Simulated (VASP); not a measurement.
# Rb: single point with PBE

Rb, a sheet with vacuum:

```xyz
2
Lattice="4.7272 0.0000 0.0000 0.0000 4.7272 0.0000 0.0000 0.0000 31.7945" Properties=species:S:1:pos:R:3 pbc="T T T"
Rb    0.0000    2.3636    6.5740
Rb    2.3636    0.0000   10.4260
```

```
Program                : VASP 6.6.1
Task                   : single point
Functional             : PBE
Potentials or basis    : VASP PAW PBE potentials, release 64 (Rb_sv)
Cutoff                 : 520 eV
k mesh                 : 12 × 12 × 1
Occupations            : gaussian, width 0.1 eV
Spin                   : no spin polarisation
Dipole correction      : yes
Further INCAR settings : ALGO = Normal; EDIFF = 1e-06; NBANDS = 16
```

```json
{
 "Band gap on the k mesh": "zero (bands 9 and 10 overlap by 1.69 eV)"
}
```

Forces in eV/Å, atoms in the order of the input:
```
Rb   0.000  0.000 -0.003
Rb   0.000  0.000  0.003
```

Levels at points of the mesh, in eV from the Fermi level:
| k point | band 7 | band 8 | band 9 | band 10 | band 11 | band 12 |
| --- | --- | --- | --- | --- | --- | --- |
| (0.00, 0.00, 0.00) | -13.11 | -13.11 | -1.71 | -0.71 | 0.71 | 1.33 |
| (0.50, 0.00, 0.00) | -13.11 | -13.11 | 0.10 | 0.10 | 1.06 | 1.06 |
| (0.50, 0.50, 0.00) | -13.16 | -13.16 | 0.98 | 0.98 | 1.70 | 1.70 |

Wall time 10 min on 1 thread of Oxide Virtual Turin-like Processor, with other jobs on the host, peak memory 0.71 GiB.
